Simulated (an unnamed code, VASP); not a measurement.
# Cu2O (Cuprite) in two plane-wave programs

One calculation is typed for both programs; each brings its own data sets and cutoff. How far apart do they land?

Calculated with the unnamed code; plane waves, with VASP 6.6.1 beside it; relaxation of cell and atoms at r2SCAN and band structure at HSE06.

The database entry behind the starting cell differs from later determinations by our own check (0.1 to 0.3 % short, probably kX units), so it need not match the best structure at ambient conditions.

## 1. Starting point

The structure is cubic, space group Pn-3m (No. 224). The conventional cell has a = 4.260 Å, b = 4.260 Å, c = 4.260 Å, α = 90.00°, β = 90.00°, γ = 90.00°. Cu has 2 O at 1.84 Å nearest. O has 4 Cu at 1.84 Å nearest. Farther neighbours and most contacts between anions are not listed.

Coordinates:

```cif
data_structure
_symmetry_space_group_name_H-M 'Pn-3m:1'
_symmetry_Int_Tables_number 224
_cell_length_a 4.2600
_cell_length_b 4.2600
_cell_length_c 4.2600
_cell_angle_alpha 90.000
_cell_angle_beta 90.000
_cell_angle_gamma 90.000
_cell_volume 77.31
loop_
_atom_site_label
_atom_site_type_symbol
_atom_site_symmetry_multiplicity
_atom_site_Wyckoff_symbol
_atom_site_fract_x
_atom_site_fract_y
_atom_site_fract_z
_atom_site_occupancy
Cu1 Cu 4 b 0.25000 0.25000 0.25000 1
O1 O 2 a 0.00000 0.00000 0.00000 1
```

## 2. VASP: relaxation of cell and atoms, r2SCAN

The relaxed volume is the usual yardstick between codes: its relative difference is about their pressure difference at one cell divided by the bulk modulus.

Lines of VASP's logs that name or quote its potential files are left out.

File INCAR:

```
SYSTEM = Cu2O
PREC = Accurate
ENCUT = 520
EDIFF = 1E-06
NELM = 100
ISMEAR = 0
SIGMA = 0.05
LREAL = .FALSE.
ALGO = Normal
METAGGA = R2SCAN
LASPH = .TRUE.
NBANDS = 34
LORBIT = 11
LWAVE = .FALSE.
LCHARG = .FALSE.
KPAR = 4
IBRION = 2
NSW = 60
ISIF = 3
EDIFFG = -0.01
```

File POSCAR:

```
Cu2O
1.0
    4.2600000000      0.0000000000      0.0000000000
    0.0000000000      4.2600000000      0.0000000000
    0.0000000000      0.0000000000      4.2600000000
Cu O
4 2
Direct
    0.2500000000      0.2500000000      0.2500000000
    0.2500000000      0.7500000000      0.7500000000
    0.7500000000      0.7500000000      0.2500000000
    0.7500000000      0.2500000000      0.7500000000
    0.0000000000      0.0000000000      0.0000000000
    0.5000000000      0.5000000000      0.5000000000
```

File KPOINTS:

```
Automatic mesh
0
Gamma
5 5 5
0 0 0
```

Potentials, in the order of the species: Cu and O (PBE family, release 64).

Run with:

```console
$ mpirun -np 4 vasp_std
```

Numbers of over 12 decimals in the logs are rounded to 6 here.

The program printed:

```text
[banner, memory and clock lines left out]
running    4 mpi-ranks, on    1 nodes
 distrk:  each k-point on    1 cores,    4 groups
 distr:  one band on    1 cores,    1 groups

 POSCAR found type information on POSCAR CuO
 POSCAR found :  2 types and       6 ions
|                                                                             |
|               ----> ADVICE to this user running VASP <----                  |
|                                                                             |
|     You enforced a specific xc type in the INCAR file but a different       |
|     [... a line on the potential file left out ...]
|     I HOPE YOU KNOW WHAT YOU ARE DOING!                                     |
|                                                                             |

 LDA part: xc-table for (None), standard interpolation
 POSCAR, INCAR and KPOINTS ok, starting setup
 FFT: planning ... GRIDC
 FFT: planning ... GRID_SOFT
 FFT: planning ... GRID
 WAVECAR not read
 entering main loop
       N       E                     dE             d eps       ncg     rms          rms(c)
DAV:   1     0.498443939659E+03    0.49844E+03   -0.26182E+04   680   0.265E+03
DAV:   2     0.170319113068E+02   -0.48141E+03   -0.46665E+03   684   0.479E+02
DAV:   3    -0.701774907754E+02   -0.87209E+02   -0.84264E+02   924   0.230E+02
DAV:   4    -0.757364973968E+02   -0.55590E+01   -0.54773E+01  1040   0.649E+01
DAV:   5    -0.758027632909E+02   -0.66266E-01   -0.65968E-01   922   0.849E+00    0.183E+01
DAV:   6    -0.623073257124E+02    0.13495E+02   -0.77983E+01   890   0.173E+02    0.138E+01
DAV:   7    -0.579999871853E+02    0.43073E+01   -0.17369E+01   878   0.968E+01    0.346E+00
DAV:   8    -0.582128254249E+02   -0.21284E+00   -0.17639E+00   982   0.132E+01    0.159E+00
DAV:   9    -0.582634149061E+02   -0.50589E-01   -0.51274E-01   888   0.919E+00    0.172E+00
DAV:  10    -0.582067138649E+02    0.56701E-01   -0.30106E-01   830   0.107E+01    0.349E-01
DAV:  11    -0.582076547442E+02   -0.94088E-03   -0.12827E-02   924   0.134E+00    0.227E-01
DAV:  12    -0.582066591076E+02    0.99564E-03   -0.36738E-03   960   0.109E+00    0.505E-02
DAV:  13    -0.582066893098E+02   -0.30202E-04   -0.57545E-04  1034   0.345E-01    0.268E-02
DAV:  14    -0.582066779593E+02    0.11350E-04   -0.56440E-05   960   0.160E-01    0.463E-03
DAV:  15    -0.582066775002E+02    0.45916E-06   -0.12436E-05   840   0.222E-02    0.308E-03
DAV:  16    -0.582066773267E+02    0.17347E-06   -0.26303E-07   424   0.979E-03
   1 F= -.58206677E+02 E0= -.58206677E+02  d E =-.582067E+02
 curvature:   0.00 expect dE= 0.000E+00 dE for cont linesearch  0.000E+00
 trial: gam= 0.00000 g(F)=  0.112E-55 g(S)=  0.130E-05 ort = 0.000E+00 (trialstep = 0.100E+01)
 search vector abs. value=  0.130E-05
 reached required accuracy - stopping structural energy minimisation
```

OUTCAR, selected parts (step 2):

```text
ion  position               nearest neighbor table
   1  0.250  0.250  0.250-   5 1.84   6 1.84
   2  0.250  0.750  0.750-   5 1.84   6 1.84
   3  0.750  0.750  0.250-   5 1.84   6 1.84
   4  0.750  0.250  0.750-   5 1.84   6 1.84
   5  0.000  0.000  0.000-   1 1.84   2 1.84   3 1.84   4 1.84
   6  0.500  0.500  0.500-   1 1.84   2 1.84   3 1.84   4 1.84

  LATTYP: Found a simple cubic cell.
 ALAT       =     4.2600000000

 Subroutine GETGRP returns: Found 48 space group operations
 (whereof 24 operations were pure point group operations)

The static configuration has the point symmetry T_d .
 The point group associated with its full space group is O_h .

 Found     10 irreducible k-points:

   k-points           NKPTS =     10   k-points in BZ     NKDIM =     10   number of bands    NBANDS=     34

   dimension x,y,z NGX =    32 NGY =   32 NGZ =   32
   dimension x,y,z NGXF=    64 NGYF=   64 NGZF=   64

   ENCUT  =  520.0 eV  38.22 Ry    6.18 a.u.   7.92  7.92  7.92*2*pi/ulx,y,z

   NELECT =      56.0000    total number of electrons

 k-points in reciprocal lattice and weights: Automatic mesh
   0.00000000  0.00000000  0.00000000       0.008
   0.20000000  0.00000000  0.00000000       0.048
   0.40000000  0.00000000  0.00000000       0.048
   0.20000000  0.20000000  0.00000000       0.096
   0.40000000  0.20000000  0.00000000       0.192
   0.40000000  0.40000000  0.00000000       0.096
   0.20000000  0.20000000  0.20000000       0.064
   0.40000000  0.20000000  0.20000000       0.192
   0.40000000  0.40000000  0.20000000       0.192
   0.40000000  0.40000000  0.40000000       0.064

 average (electrostatic) potential at core
       1 -71.5934       2 -71.5934       3 -71.5934       4 -71.5934       5 -75.6716
       6 -75.6716

 E-fermi :   4.8469

 k-point     1 :       0.0000    0.0000    0.0000
  band No.  band energies     occupation
    ...
     24       2.9434      2.00000
     25       2.9434      2.00000
     26       4.5951      2.00000
     27       4.5951      2.00000
     28       4.5951      2.00000
     29       5.3602      0.00000
     30       6.1043      0.00000
     31       6.1043      0.00000
     32      13.0576      0.00000
     33      13.0576      0.00000
    ...

 k-point     2 :       0.2000    0.0000    0.0000
  band No.  band energies     occupation
    ...
     24       2.9145      2.00000
     25       2.9145      2.00000
     26       3.5479      2.00000
     27       4.4998      2.00000
     28       4.4998      2.00000
     29       5.7112      0.00000
     30       6.7084      0.00000
     31       7.1927      0.00000
     32      12.4822      0.00000
     33      12.5731      0.00000
    ...

 k-point     3 :       0.4000    0.0000    0.0000
  band No.  band energies     occupation
    ...
     24       2.8340      2.00000
     25       3.2308      2.00000
     26       3.2308      2.00000
     27       4.2745      2.00000
     28       4.2745      2.00000
     29       6.6130      0.00000
     30       7.5114      0.00000
     31       8.1807      0.00000
     32      10.1931      0.00000
     33      12.5472      0.00000
    ...

  Total        0.0073431      0.0073431      0.0073431     -0.0000000     -0.0000000      0.0000000
  in kB        0.1521816      0.1521816      0.1521816     -0.0000000     -0.0000000      0.0000000
  external PRESSURE =       0.1521816 kB  Pullay stress =       0.0000000 kB

  energy-cutoff  :      520.00
  volume of cell :       77.31
      direct lattice vectors                 reciprocal lattice vectors
     4.260000000  0.000000000  0.000000000     0.234741784  0.000000000  0.000000000
     0.000000000  4.260000000  0.000000000     0.000000000  0.234741784  0.000000000
     0.000000000  0.000000000  4.260000000     0.000000000  0.000000000  0.234741784

 POSITION                                       TOTAL-FORCE (eV/Angst)
 -----------------------------------------------------------------------------------
      1.06500      1.06500      1.06500         0.000000     -0.000000     -0.000000
      1.06500      3.19500      3.19500        -0.000000     -0.000000      0.000000
      3.19500      3.19500      1.06500        -0.000000      0.000000      0.000000
      3.19500      1.06500      3.19500         0.000000      0.000000     -0.000000
      0.00000      0.00000      0.00000        -0.000000      0.000000      0.000000
      2.13000      2.13000      2.13000        -0.000000      0.000000      0.000000
 -----------------------------------------------------------------------------------
    total drift:                               -0.000000      0.000000      0.000000

  FREE ENERGIE OF THE ION-ELECTRON SYSTEM (eV)
  ---------------------------------------------------
  free  energy   TOTEN  =       -58.2066773267 eV

  energy  without entropy=      -58.2066773267  energy(sigma->0) =      -58.20667733

 reached required accuracy - stopping structural energy minimisation

 total charge
# of ion       s       p       d       tot
------------------------------------------
    1        0.433   0.335   9.248  10.017
    2        0.433   0.335   9.248  10.017
    3        0.433   0.335   9.248  10.017
    4        0.433   0.335   9.248  10.017
    5        1.551   3.511   0.000   5.062
    6        1.551   3.511   0.000   5.062
--------------------------------------------------
tot          4.835   8.363  36.994  50.191

[... 3 further parts left out ...]
```

CONTCAR:

```
Cu2O
   1.00000000000000
     4.2599999999999998    0.0000000000000000    0.0000000000000000
     0.0000000000000000    4.2599999999999998    0.0000000000000000
     0.0000000000000000    0.0000000000000000    4.2599999999999998
  Cu              O
     4     2
Direct
     0.2500000000000000    0.2500000000000000    0.2500000000000000
     0.2500000000000000    0.7500000000000000    0.7500000000000000
     0.7500000000000000    0.7500000000000000    0.2500000000000000
     0.7500000000000000    0.2500000000000000    0.7500000000000000
     0.0000000000000000    0.0000000000000000    0.0000000000000000
     0.5000000000000000    0.5000000000000000    0.5000000000000000
```

This run has no spin polarisation, so a moment on Cu, if there is one, isn't seen. The run keeps the 48 symmetry operations of its start, so it cannot find a distortion of lower symmetry.

## 3. The unnamed code: relaxation of cell and atoms, r2SCAN

The unnamed code runs on its default PAW (the set named soft_2) files.

The same cell, functional, mesh and smearing now go to the unnamed code, which takes its cutoff from its data sets.

File input.yaml:

```yaml
crystal:
  lattice:
    - [4.26, 0.0, 0.0]
    - [0.0, 4.26, 0.0]
    - [0.0, 0.0, 4.26]
  atoms:
    - { symbol: Cu, position: [0.25, 0.25, 0.25] }
    - { symbol: Cu, position: [0.25, 0.75, 0.75] }
    - { symbol: Cu, position: [0.75, 0.75, 0.25] }
    - { symbol: Cu, position: [0.75, 0.25, 0.75] }
    - { symbol: O, position: [0.0, 0.0, 0.0] }
    - { symbol: O, position: [0.5, 0.5, 0.5] }
hamiltonian:
  xc: r2scan
  pseudopotentials: { kind: paw }
kpoints:
  mp_grid: { grid: [5, 5, 5] }
scf:
  occupations: { method: gaussian, width: 0.05 }
relax:
  f_tol: 0.01
  max_steps: 60
  cell: { stress_tol: 0.05 }
output:
  forces: true
  stress: true
  write_density: true
  write_potential: true
  elf: true
  volumetric_format: npy
```

Run with:

```console
$ dft run input.yaml --threads 4 --pin off --max-ram 9216MiB --backend cpu --events-out ev --progress --plain --runs-dir out
```

The program printed:

```text
Engine: dft, aarch64-unknown-linux-gnu
Pseudopotentials: kind: paw
Pseudopotential: Cu, paw, valence charge 19, recommended cutoff 500 eV (meta_gga), Cu.paw
Pseudopotential: O, paw, valence charge 6, recommended cutoff 500 eV (meta_gga), O.paw
Functional definition: r2SCAN
  parameter k0 = 0.174
  parameter k1 = 0.065
  parameter a1 = 4.9479
  exchange = r2scan_x(k0 = k0, k1 = k1, a1 = a1)
  correlation = r2scan_c
Crystal: 6 atoms, lattice volume = 77.309 Å³
Basis set: ecut = 500 eV, 1935 PW (Γ), exchange–correlation on 128×128×128 points (64 copies of the dense FFT grid, shifted against one another)
Bands: 53, of which v1, the nominal top of the filled ones, is band 44 counted from 1 (43 counted from 0)
Symmetry: 48 space group operations
Space group: Pn-3m (ITA 224), of the structure as read, at distance tolerance 4.3e-5 Å
k-points: 10 of 125
Non-local potential: Cu, projectors of the file, l = 0: 3, l = 1: 2, l = 2: 3, l = 3: 1
Non-local potential: O, projectors of the file, l = 0: 2, l = 1: 2, l = 2: 1
PAW form: soft (Blöchl's): semilocal exchange-correlation on the pseudo side does not see the compensation charge
PAW frozen core: Cu, regenerated for the run's functional (the file was generated under x = pbe(κ = 0.804, μ = 0.219515), c = pbe(β = 0.066725))
PAW frozen core: O, regenerated for the run's functional (the file was generated under x = pbe(κ = 0.804, μ = 0.219515), c = pbe(β = 0.066725))
PAW one-centre angular grid: Cu, 590 points (default); XC on 160 Gauss nodes
PAW one-centre angular grid: O, 302 points (default); XC on 160 Gauss nodes
Initial density: superposition of atomic densities (neutral atoms: chi_scale 0, normalization atom), corrected by the library's trained network
Initial wavefunctions: pseudopotential atomic-orbital guess
Functional: x = r2scan, c = r2scan; τ floored in thin density (d = 2e-4 eV/Å³)
SCF iter   1: F=—  HF=-27659.897878 eV  |F-HF|=—  |Δ(HF+E_count)|=         —  Δρ=3.50e-2  dr2=5.62e-1  dr2_τ=1.16e-1  ethr=1.77e-3  ⟨swp⟩=5.8  Hψ=1918  notcnv=0  defer=2
preconditioner: auto → Resta (q_TF=auto, 2.788 Å⁻¹)  ε∞=9.6  [insulator: Δε(μ)=0.755 eV  Ē_g=10.776 eV  σ=0.050 eV  W_gap=1.00  n_scr=26 (ndim 8)  ℏωp=31.6 eV  f_vac=0.022  D(μ)=0.00/eV (n_scr^D=0)  ε∞_Penn≈9.6]
SCF iter   2: F=—  HF=-27659.893820 eV  |F-HF|=—  |Δ(HF+E_count)|=   4.06e-3  Δρ=1.79e-2  dr2=1.22e-1  dr2_τ=5.98e-3  ethr=6.39e-4  ⟨swp⟩=2.6  Hψ=876  notcnv=0  defer=34
SCF iter   3: F=—  HF=-27659.842047 eV  |F-HF|=—  |Δ(HF+E_count)|=   5.18e-2  Δρ=7.64e-3  dr2=3.29e-2  dr2_τ=6.65e-4  ethr=1.38e-4  ⟨swp⟩=2.5  Hψ=898  notcnv=0  defer=34
SCF iter   4: F=—  HF=-27659.835498 eV  |F-HF|=—  |Δ(HF+E_count)|=   6.55e-3  Δρ=1.39e-3  dr2=1.40e-3  dr2_τ=6.71e-5  ethr=3.74e-5  ⟨swp⟩=1.0  Hψ=610  notcnv=0  defer=34
SCF iter   5: F=—  HF=-27659.836000 eV  |F-HF|=—  |Δ(HF+E_count)|=   5.02e-4  Δρ=9.49e-4  dr2=2.68e-4  dr2_τ=2.14e-5  ethr=1.59e-6  ⟨swp⟩=2.0  Hψ=746  notcnv=0  defer=34
SCF iter   6: F=—  HF=-27659.836143 eV  |F-HF|=—  |Δ(HF+E_count)|=   1.44e-4  Δρ=1.52e-4  dr2=1.59e-5  dr2_τ=6.82e-7  ethr=3.05e-7  ⟨swp⟩=2.0  Hψ=696  notcnv=0  defer=34
SCF iter   7: F=—  HF=-27659.836132 eV  |F-HF|=—  |Δ(HF+E_count)|=   1.17e-5  Δρ=4.33e-5  dr2=1.25e-6  dr2_τ=5.03e-8  ethr=1.81e-8  ⟨swp⟩=2.0  Hψ=737  notcnv=0  defer=34
SCF iter   8: F=-27659.836132 eV  HF=-27659.836132 eV  |F-HF|=3.21e-8  |Δ(HF+E_count)|=   1.82e-7  Δρ=8.41e-6  dr2=7.07e-8  dr2_τ=2.70e-9  ethr=1.14e-10  ⟨swp⟩=6.1  Hψ=3360  notcnv=0
SCF 1 converged in 8 iterations: F = -27659.836132 eV  dr2 = 7.07e-8
  greatest PAW one-centre occupation: 1.000 electrons in one spin orbital (limit 2), on the Cu atom at site 3 (counted from 0), in its partial waves of l = 0
relax step   1: F+E_penalty+E_count = -27659.83613191 eV  Δ(F+E_penalty+E_count) = +0.000e0 eV  max|allowed force component| = 3.469e-18 eV/Å  Δτ_max = 0.0000 Å  P = -1.210 GPa  Ω = 77.309 Å³  (8 SCF iters, dr2 threshold 1.00e-7 eV, accepted)
[...]
relax step   2: F+E_penalty+E_count = -27659.83847487 eV  Δ(F+E_penalty+E_count) = -2.343e-3 eV  max|allowed force component| = 2.621e-17 eV/Å  Δτ_max = 0.0000 Å  P = -0.642 GPa  Ω = 76.953 Å³  energy of the carried Pulay correction = +2.834e-4 eV  (7 SCF iters, dr2 threshold 6.00e-7 eV, accepted)
[...]
relax step   3: F+E_penalty+E_count = -27659.83958095 eV  Δ(F+E_penalty+E_count) = -1.106e-3 eV  max|allowed force component| = 3.701e-17 eV/Å  Δτ_max = 0.0000 Å  P = +0.012 GPa  Ω = 76.555 Å³  energy of the carried Pulay correction = +6.022e-4 eV  (7 SCF iters, dr2 threshold 6.00e-7 eV, accepted)
[...]
relax step   4: F+E_penalty+E_count = -27659.83908217 eV  Δ(F+E_penalty+E_count) = +4.988e-4 eV  max|allowed force component| = 3.778e-17 eV/Å  Δτ_max = 0.0000 Å  P = +0.009 GPa  Ω = 76.555 Å³  stress off target by 9.02e-3 GPa  SCF on the basis re-selected at this cell (its energy is not comparable with the rows above)  (6 SCF iters)
basis re-selected at this cell: Δ(F+E_penalty+E_count) = +4.988e-4 eV, ΔP = -0.003 GPa vs the last step (what re-selecting the basis moved, of the pressure what is left beyond the Pulay correction that the steps carried, after the strain that the cell walked since its last selection, with what the two solves' SCF thresholds leave and, on support functions, any second-order correction that the steps lacked; it is no m [...]
SCF converged after 6 iterations
Free energy (F): -27659.839082 eV
Harris-Foulkes:  -27659.839082 eV  (|F-HF|=2.18e-11)
Internal energy: -27659.839082 eV  (E = F + TS)
E sigma→0 (E₀):  -27659.839082 eV
Fermi energy:    11.374653 eV
--- Per-component energies (eV) ---
  E_band       = -1929.841190
  E_kinetic    = 1547.034415
  E_local      = -19723.264791  (includes V_loc(G=0)·N_el)
  E_nonlocal   = 1699.170702
  E_hartree    = 8631.798711
  E_xc         = -474.559143
  E_vxc        = -697.519881  (∫ρ·V_xc dr)
  E_paw        = -7048.410817  (= ΣΔE_a)
  E_vpaw       = -2066.526961  (= ΣTr[D̂ρ^β])
  E_aug_tail   = 0.002545  (compensation charges beyond the density's cutoff)
  E_vtau       = 47.666295  (kinetic-family band-sum trace: ∫τ·v_τ [+ j·A + Jᵃ·Aᵃ] dr)
  E_ewald      = -12290.342390
  E_core_change = -1.268314  (= ΣΔE_core)
  E_smearing   = -0.000000  (= −TS)
  E_closure    = 0.000000  (closes the sum)
  Σ components = -27659.839082   (vs F -27659.839082, Δ=0.00e0)
--- Forces (eV/Å), atoms counted from 1 ---
  atom   1  Cu    -0.00000000     0.00000000    -0.00000000
  atom   2  Cu    -0.00000000     0.00000000    -0.00000000
  atom   3  Cu     0.00000000    -0.00000000     0.00000000
  atom   4  Cu    -0.00000000     0.00000000    -0.00000000
  atom   5  O      0.00000000     0.00000000    -0.00000000
  atom   6  O     -0.00000000    -0.00000000     0.00000000
  max |Σ_I F_I| component: 2.31e-18 eV/Å
--- Stress (GPa, compression-positive) ---
        0.009022       0.000000       0.000000
        0.000000       0.009022       0.000000
        0.000000       0.000000       0.009022
  P = ⅓ Tr σ = 0.0090 GPa (0.090 kbar)
--- Band table (eV; the first three rows and the last of 10) ---
  k-point 0: bands = [... 40 lower, 9.3096, 10.9761, 10.9761, 10.9761, 11.7698, 12.4220, 12.4220, 19.4683, ... 5 higher]
  k-point 1: bands = [... 40 lower, 9.2767, 9.8957, 10.8798, 10.8798, 12.1169, 13.0369, 13.5498, 18.8802, ... 5 higher]
  k-point 2: bands = [... 40 lower, 9.5849, 9.5849, 10.6533, 10.6533, 13.0108, 13.8975, 14.5257, 16.5528, ... 5 higher]
  k-point 9: bands = [... 40 lower, 10.0336, 10.1214, 10.2777, 10.2777, 13.6925, 13.9459, 13.9459, 15.6906, ... 5 higher]
--- Relaxed structure (3 steps of the walk, 3 accepted, 1 SCFs on fresh bases) ---
  F+E_penalty+E_count = -27659.83908217 eV   max|allowed force component| = 3.778e-17 eV/Å   (the final SCF, on the basis selected at the relaxed cell)
  cell:  # Å, volume = 76.5548 Å³
    - [4.246107, 0, 0]
    - [0, 4.246107, 0.0]
    - [0, 0, 4.246107]
  atoms:
    - { symbol: Cu, position: [0.25, 0.25, 0.25] }
    - { symbol: Cu, position: [0.25, 0.750000, 0.750000] }
    - { symbol: Cu, position: [0.750000, 0.750000, 0.25] }
    - { symbol: Cu, position: [0.750000, 0.25, 0.750000] }
    - { symbol: O, position: [0, 0, 0] }
    - { symbol: O, position: [0.5, 0.5, 0.5] }
```

It took 5.8 s on 4 threads of Arm Neoverse V2, shared host; peak memory 0.48 GiB.

## 4. Comparison

Known differences besides the potentials themselves: VASP keeps PBE cores, the unnamed code makes them for the functional; both relaxations stop at a tolerance, which leaves soft axes loose, and VASP keeps its plane-wave basis; the data sets hold 88 valence electrons in the unnamed code (default PAW (the set named soft_2) files) and 56 in VASP; the cutoff is 500 eV in the unnamed code and 520 eV in VASP; the unnamed code adds a Pulay correction to the stress that steers its cell, VASP none. Total energies have different zeros and are not compared.

The two programs side by side:

| quantity | unnamed code | VASP | difference |
| --- | --- | --- | --- |
| volume (Å³) | 76.55 | 77.31 | -0.98 % |
| edge a after relaxation, in the typed setting (Å) | 4.246 | 4.260 | -0.33 % |

The walks stopped with 0.01 GPa left in the unnamed code and 0.02 GPa in VASP; each walk ends within a tolerance, so the volume difference is uncertain by about these residues over the bulk modulus, most in soft cells.

(Part 1 of 2 ends here.)

[Lines on the potential files, build, host, timing and source positions are cut from VASP's logs without a mark.]

[Logs are printed without paths, hosts, clocks, repeated set-up lines and the standing remarks that a program may print on its own settings, such as how far it seeks lower states.]

[Hosts, paths, dates, database ids (printed as entryN), source tags and the programs' standing remarks are cut or masked in the printed files.]
